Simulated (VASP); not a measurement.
# ScSi2 (P6/mmm) in VASP: notebook

Aim: see how the results for ScSi2 move with the level of theory and the settings. Levels: PBEsol, PBE. Tasks: single point.

Program: VASP 6.6.1. These are calculated values, not measurements. Logs are shortened: lines on timing, memory, paths and dates and some standing lists are left out, and cuts for length are marked.

## (1) The cell of the first run

The structure is hexagonal, space group P6/mmm (No. 191). The conventional cell has a = 3.587 Å, b = 3.587 Å, c = 4.025 Å, α = 90.00°, β = 90.00°, γ = 120.00°. Within 3.8 Å of Sc (site symmetry 6/mmm) lie 12 Si at 2.89 Å and 6 Sc at 3.59 Å. Si (site symmetry -6m2) has 3 Si at 2.07 Å within 2.7 Å.

## (2) Single point, PBEsol (strained)

File INCAR:

```
PREC = Accurate
ENCUT = 520
EDIFF = 1E-6
ISMEAR = 0
SIGMA = 0.1
LREAL = False
LASPH = True
NELM = 100
ALGO = Normal
ISIF = 2
LWAVE = False
LCHARG = True
GGA = PS
LELF = True
LVHAR = True
NBANDS = 16
```

File KPOINTS:

```
Automatic mesh
0
Gamma
  15 15 12
```

File POSCAR:

```
ScSi2
1.0
    3.5867255364      0.0000000000      0.0000000000
   -1.7933627682      3.1061954309      0.0000000000
    0.0000000000      0.0000000000      4.0247226000
Sc Si
1 2
Direct
    0.0000000000      0.0000000000      0.0000000000
    0.3333333333      0.6666666667      0.5000000000
    0.6666666667      0.3333333333      0.5000000000
```

Potentials or basis: VASP PAW PBE potentials, release 64 (Sc_sv, Si).

Started as:

```
$ cat potpaw_PBE.64/Sc_sv/POTCAR potpaw_PBE.64/Si/POTCAR > POTCAR
$ mpirun -np 1 vasp_std > vasp.out
```

OUTCAR:

```text
PREC = Accurate
   ENCUT = 520
   EDIFF = 1E-6
   ISMEAR = 0
   LREAL = False
   LASPH = True
   NELM = 100
   ISIF = 2
   GGA = PS

 ion  position               nearest neighbor table
   1  0.000  0.000  0.000-   2 2.89   3 2.89   2 2.89   3 2.89   2 2.89   2 2.89   3 2.89   3 2.89
                             3 2.89   3 2.89   2 2.89   2 2.89
   2  0.333  0.667  0.500-   3 2.07   3 2.07   3 2.07   1 2.89   1 2.89   1 2.89   1 2.89   1 2.89
                             1 2.89
   3  0.667  0.333  0.500-   2 2.07   2 2.07   2 2.07   1 2.89   1 2.89   1 2.89   1 2.89   1 2.89
                             1 2.89

  LATTYP: Found a hexagonal cell.
 ALAT       =     3.5867255364
 C/A-ratio  =     1.1221161361

  Lattice vectors:

 A1 = (   3.5867255364,   0.0000000000,   0.0000000000)
 A2 = (  -1.7933627682,   3.1061954309,   0.0000000000)
 A3 = (   0.0000000000,   0.0000000000,   4.0247226000)

Analysis of symmetry for initial positions (statically):
=====================================================================
 Subroutine PRICEL returns:
 Original cell was already a primitive cell.

 Routine SETGRP: Setting up the symmetry group for a
 hexagonal supercell.

 Subroutine GETGRP returns: Found 24 space group operations
 (whereof 24 operations were pure point group operations)
 out of a pool of 24 trial point group operations.

The static configuration has the point symmetry D_6h.

Analysis of symmetry for dynamics (positions and initial velocities):
=====================================================================
 Subroutine PRICEL returns:
 Original cell was already a primitive cell.

 Routine SETGRP: Setting up the symmetry group for a
 hexagonal supercell.

 Subroutine GETGRP returns: Found 24 space group operations
 (whereof 24 operations were pure point group operations)
 out of a pool of 24 trial point group operations.

The dynamic configuration has the point symmetry D_6h.

 Subroutine INISYM returns: Found 24 space group operations
 (whereof 24 operations are pure point group operations),
 and found     1 'primitive' translations

----------------------------------------------------------------------------------------

                                     Primitive cell

  volume of cell :      44.8397

  direct lattice vectors                    reciprocal lattice vectors
     3.586725536  0.000000000  0.000000000     0.278805833  0.160968623  0.000000000
    -1.793362768  3.106195431  0.000000000     0.000000000  0.321937245  0.000000000
     0.000000000  0.000000000  4.024722600     0.000000000  0.000000000  0.248464329

  length of vectors
     3.586725536  3.586725536  4.024722600     0.321937245  0.321937245  0.248464329

  position of ions in fractional coordinates (direct lattice)
     0.000000000  0.000000000  0.000000000
     0.333333333  0.666666667  0.500000000
     0.666666667  0.333333333  0.500000000

  ion indices of the primitive-cell ions
   primitive index   ion index
                 1           1
                 2           2
                 3           3

----------------------------------------------------------------------------------------

 KPOINTS: Automatic mesh

Automatic generation of k-mesh.
 Grid dimensions read from file:
 generate k-points for:   15   15   12

 Generating k-lattice:

  Cartesian coordinates                     Fractional coordinates (reciprocal lattice)
     0.018587056  0.010731242  0.000000000     0.066666667 -0.000000000  0.000000000
     0.000000000  0.021462483  0.000000000     0.000000000  0.066666667  0.000000000
     0.000000000  0.000000000  0.020705361     0.000000000  0.000000000  0.083333333

  Length of vectors
     0.021462483  0.021462483  0.020705361

  Shift w.r.t. Gamma in fractional coordinates (k-lattice)
     0.000000000  0.000000000  0.000000000

 Subroutine IBZKPT returns following result:
 ===========================================

 Found    189 irreducible k-points:

 Following reciprocal coordinates:
            Coordinates               Weight
  0.000000  0.000000  0.000000      1.000000
  0.066667 -0.000000  0.000000      6.000000
  0.133333 -0.000000  0.000000      6.000000
  0.200000 -0.000000  0.000000      6.000000
  0.266667 -0.000000  0.000000      6.000000
  0.333333  0.000000  0.000000      6.000000
[... 16 lines left out ...]
  0.333333  0.200000  0.000000     12.000000
  0.400000  0.200000  0.000000      6.000000
 [... further k-points ...]
   k-points           NKPTS =    189   k-points in BZ     NKDIM =    189   number of bands    NBANDS=     16
   number of dos      NEDOS =    301   number of ions     NIONS =      3
   total plane-waves  NPLWV =  23520
   dimension x,y,z NGX =    28 NGY =   28 NGZ =   30
   dimension x,y,z NGXF=    56 NGYF=   56 NGZF=   60
   ions per type =               1   2
   NGX,Y,Z   is equivalent  to a cutoff of  12.98, 12.98, 12.39 a.u.
   NGXF,Y,Z  is equivalent  to a cutoff of  25.96, 25.96, 24.78 a.u.
 SYSTEM =  unknown system
   PREC   = accura    normal or accurate (medium, high low for compatibility)
   ISTART =      0    job   : 0-new  1-cont  2-samecut
   ICHARG =      2    charge: 1-file 2-atom 10-const
   ISPIN  =      1    spin polarized calculation?
   LNONCOLLINEAR =      F non collinear calculations
   LSORBIT =      F    spin-orbit coupling
   LASPH  =      T    aspherical Exc in radial PAW
   ENCUT  =  520.0 eV  38.22 Ry    6.18 a.u.   6.67  6.67  7.48*2*pi/ulx,y,z
   NELM   =    100;   NELMIN=  2; NELMDL= -5     # of ELM steps
   EDIFF  = 0.1E-05   stopping-criterion for ELM
   LREAL  =      F    real-space projection
   EDIFFG = 0.1E-04   stopping-criterion for IOM
   NSW    =      0    number of steps for IOM
   IBRION =     -1    ionic relax: 0-MD 1-quasi-New 2-CG
   NFREE  =      0    steps in history (QN), initial steepest desc. (CG)
   ISIF   =      2    stress and relaxation
   ISYM   =      2    0-nonsym 1-usesym 2-fastsym
   POTIM  = 0.5000    time-step for ionic-motion
   TEBEG  =    0.0;   TEEND  =   0.0 temperature during run
   PSTRESS=    0.0 pullay stress
   NELECT =      19.0000    total number of electrons
   NUPDOWN=      -1.0000    fix difference up-down
   EMIN   =  10.00;   EMAX   =-10.00  energy-range for DOS
   EFERMI =   0.00;   METHOD = LEGACY
   ISMEAR =     0;   SIGMA  =   0.10  broadening in eV -4-tet -1-fermi 0-gaus
   EFERMI_NEDOS =   21; number of points for ismear=-14 and -15
   IALGO  =     38    algorithm
   IMIX   =      4    mixing-type and parameters
     AMIX     =   0.40;   BMIX     =  1.00
     AMIX_MAG =   1.60;   BMIX_MAG =  1.00
  volume/ion in A,a.u.               =      14.95       100.86
  Fermi-wavevector in a.u.,A,eV,Ry     =   1.229622  2.323649 20.571615  1.511971
  Thomas-Fermi vector in A             =   2.364502
   LORBIT       =      0    0 simple, 1 ext, 2 COOP (PROOUT), +10 PAW based schemes
   GGA     = PS    functional components
   LHFCALC =     F    Hartree Fock is set to
   AEXX    =    0.0000 exact exchange contribution
   IVDW    =     0    specifies the selected vdW correction
   LEPSILON=     F    determine dielectric tensor
   LRPA    =     F    only Hartree local field effects (RPA)
 non-spin polarized calculation
 Gauss-broadening in eV      SIGMA  =   0.10
  energy-cutoff  :      520.00
  volume of cell :       44.84
 maximum number of plane-waves:      1230
 NGX is ok and might be reduce to    28
   NGX = 13   NGY = 13   NGZ = 15

 number of electron      19.0000002 magnetization

 Free energy of the ion-electron system (eV)
  ---------------------------------------------------
  ext. energy  EPLUGINS =         0.00000000
  ---------------------------------------------------
  free energy    TOTEN  =       -18.19226145 eV

  energy without entropy =      -18.18321364  energy(sigma->0) =      -18.18773754

 E-fermi :   9.1716     XC(G=0): -11.3237

 val. band max:        9.1711937584   @ k =   0.2667   0.0667   0.5000
 cond. band min:       9.1760660180   @ k =   0.3333   0.0667   0.5000
 fundamental gap:      0.0048722596
 Fermi energy:         9.1715665876

 k-point     1 :       0.0000    0.0000    0.0000
  band No.  band energies     occupation
      1     -40.2763      2.00000
      2     -19.0867      2.00000
      3     -18.9765      2.00000
      4     -18.9765      2.00000
      5      -4.8775      2.00000
      6       5.0480      2.00000
[... 8 lines left out ...]
     15      11.5645      0.00000
     16      11.5645      0.00000

 k-point     2 :       0.0667   -0.0000    0.0000
  band No.  band energies     occupation
      1     -40.2757      2.00000
      2     -19.0856      2.00000
      3     -18.9832      2.00000
      4     -18.9780      2.00000
      5      -4.8102      2.00000
      6       5.0612      2.00000
[... 8 lines left out ...]
     15      11.6419      0.00000
     16      11.7543      0.00000

 k-point     3 :       0.1333   -0.0000    0.0000
  band No.  band energies     occupation
      1     -40.2740      2.00000
      2     -19.0824      2.00000
      3     -19.0019      2.00000
      4     -18.9823      2.00000
      5      -4.6096      2.00000
      6       4.6903      2.00000
[... 8 lines left out ...]
     15      12.2909      0.00000
     16      12.3854      0.00000

 k-point     4 :       0.2000   -0.0000    0.0000
  band No.  band energies     occupation
      1     -40.2715      2.00000
      2     -19.0778      2.00000
      3     -19.0294      2.00000
      4     -18.9886      2.00000
      5      -4.2794      2.00000
      6       3.6005      2.00000
[... 8 lines left out ...]
     15      13.1067      0.00000
     16      13.4742      0.00000
[... 324 lines left out ...]
 k-point    22 :       0.2667    0.2000    0.0000
  band No.  band energies     occupation
      1     -40.2632      2.00000
      2     -19.0976      2.00000
      3     -19.0622      2.00000
      4     -19.0312      2.00000
      5      -2.5310      2.00000
      6       0.8869      2.00000
[... 8 lines left out ...]
     15      13.8457      0.00000
     16      14.0690      0.00000

 k-point    23 :       0.3333    0.2000    0.0000
  band No.  band energies     occupation
      1     -40.2619      2.00000
      2     -19.1063      2.00000
      3     -19.0596      2.00000
      4     -19.0408      2.00000
      5      -1.8649      2.00000
      6       0.0661      2.00000
[... 8 lines left out ...]
     15      13.8440      0.00000
     16      14.2119      0.00000

 k-point    24 :       0.4000    0.2000    0.0000
  band No.  band energies     occupation
      1     -40.2614      2.00000
      2     -19.1092      2.00000
      3     -19.0587      2.00000
      4     -19.0443      2.00000
      5      -1.4062      2.00000
      6      -0.4512      2.00000
[... 8 lines left out ...]
     15      13.4662      0.00000
     16      14.5290      0.00000

 [... further k-points ...]

------------------------ aborting loop because EDIFF is reached ----------------------------------------

  FORCE on cell =-STRESS in cart. coord.  units (eV):
  Direction    XX          YY          ZZ          XY          YZ          ZX
  --------------------------------------------------------------------------------------
  -------------------------------------------------------------------------------------
  Total       12.3702316     12.3702316     -1.7952031      0.0000000      0.0000000     -0.0000000
  in kB      442.0033287    442.0033287    -64.1447762      0.0000000      0.0000000     -0.0000000
  external PRESSURE =     273.2872937 kB  Pullay stress =       0.0000000 kB

 VOLUME and BASIS-vectors are now :
 -----------------------------------------------------------------------------
  energy-cutoff  :      520.00
  volume of cell :       44.84
      direct lattice vectors                 reciprocal lattice vectors
     3.586725536  0.000000000  0.000000000     0.278805833  0.160968623  0.000000000
    -1.793362768  3.106195431  0.000000000     0.000000000  0.321937245  0.000000000
     0.000000000  0.000000000  4.024722600     0.000000000  0.000000000  0.248464329

 POSITION                                       TOTAL-FORCE (eV/Angst)
 -----------------------------------------------------------------------------------
      0.00000      0.00000      0.00000        -0.000000      0.000000     -0.000000
     -0.00000      2.07080      2.01236         0.000000      0.000000      0.000000
      1.79336      1.03540      2.01236        -0.000000      0.000000     -0.000000
 -----------------------------------------------------------------------------------
    total drift:                               -0.000000      0.000000      0.000000

  FREE ENERGIE OF THE ION-ELECTRON SYSTEM (eV)
  ---------------------------------------------------
  free  energy   TOTEN  =       -18.1922614452 eV

  energy  without entropy=      -18.1832136357  energy(sigma->0) =      -18.18773754
```

It took 62 s on 1 thread of Intel Xeon 6975P-C (Granite Rapids), shared host; peak memory 0.26 GiB.

Results:

- Free energy: -18.1923 eV
- Pressure: 27.3 GPa
- Band gap on the k mesh: zero (an odd number of electrons rules out a gap without spin polarisation)

Stress tensor (GPa, compression positive):
```
44.20  0.00  0.00
 0.00 44.20  0.00
 0.00  0.00 -6.41
```

Caveat: the cell differs from its parent crystal (strained); the cell stands under pressure; the PAW data sets were made with another functional, which shifts forces and pressure a little.

(Continued in part 2 of 2.)
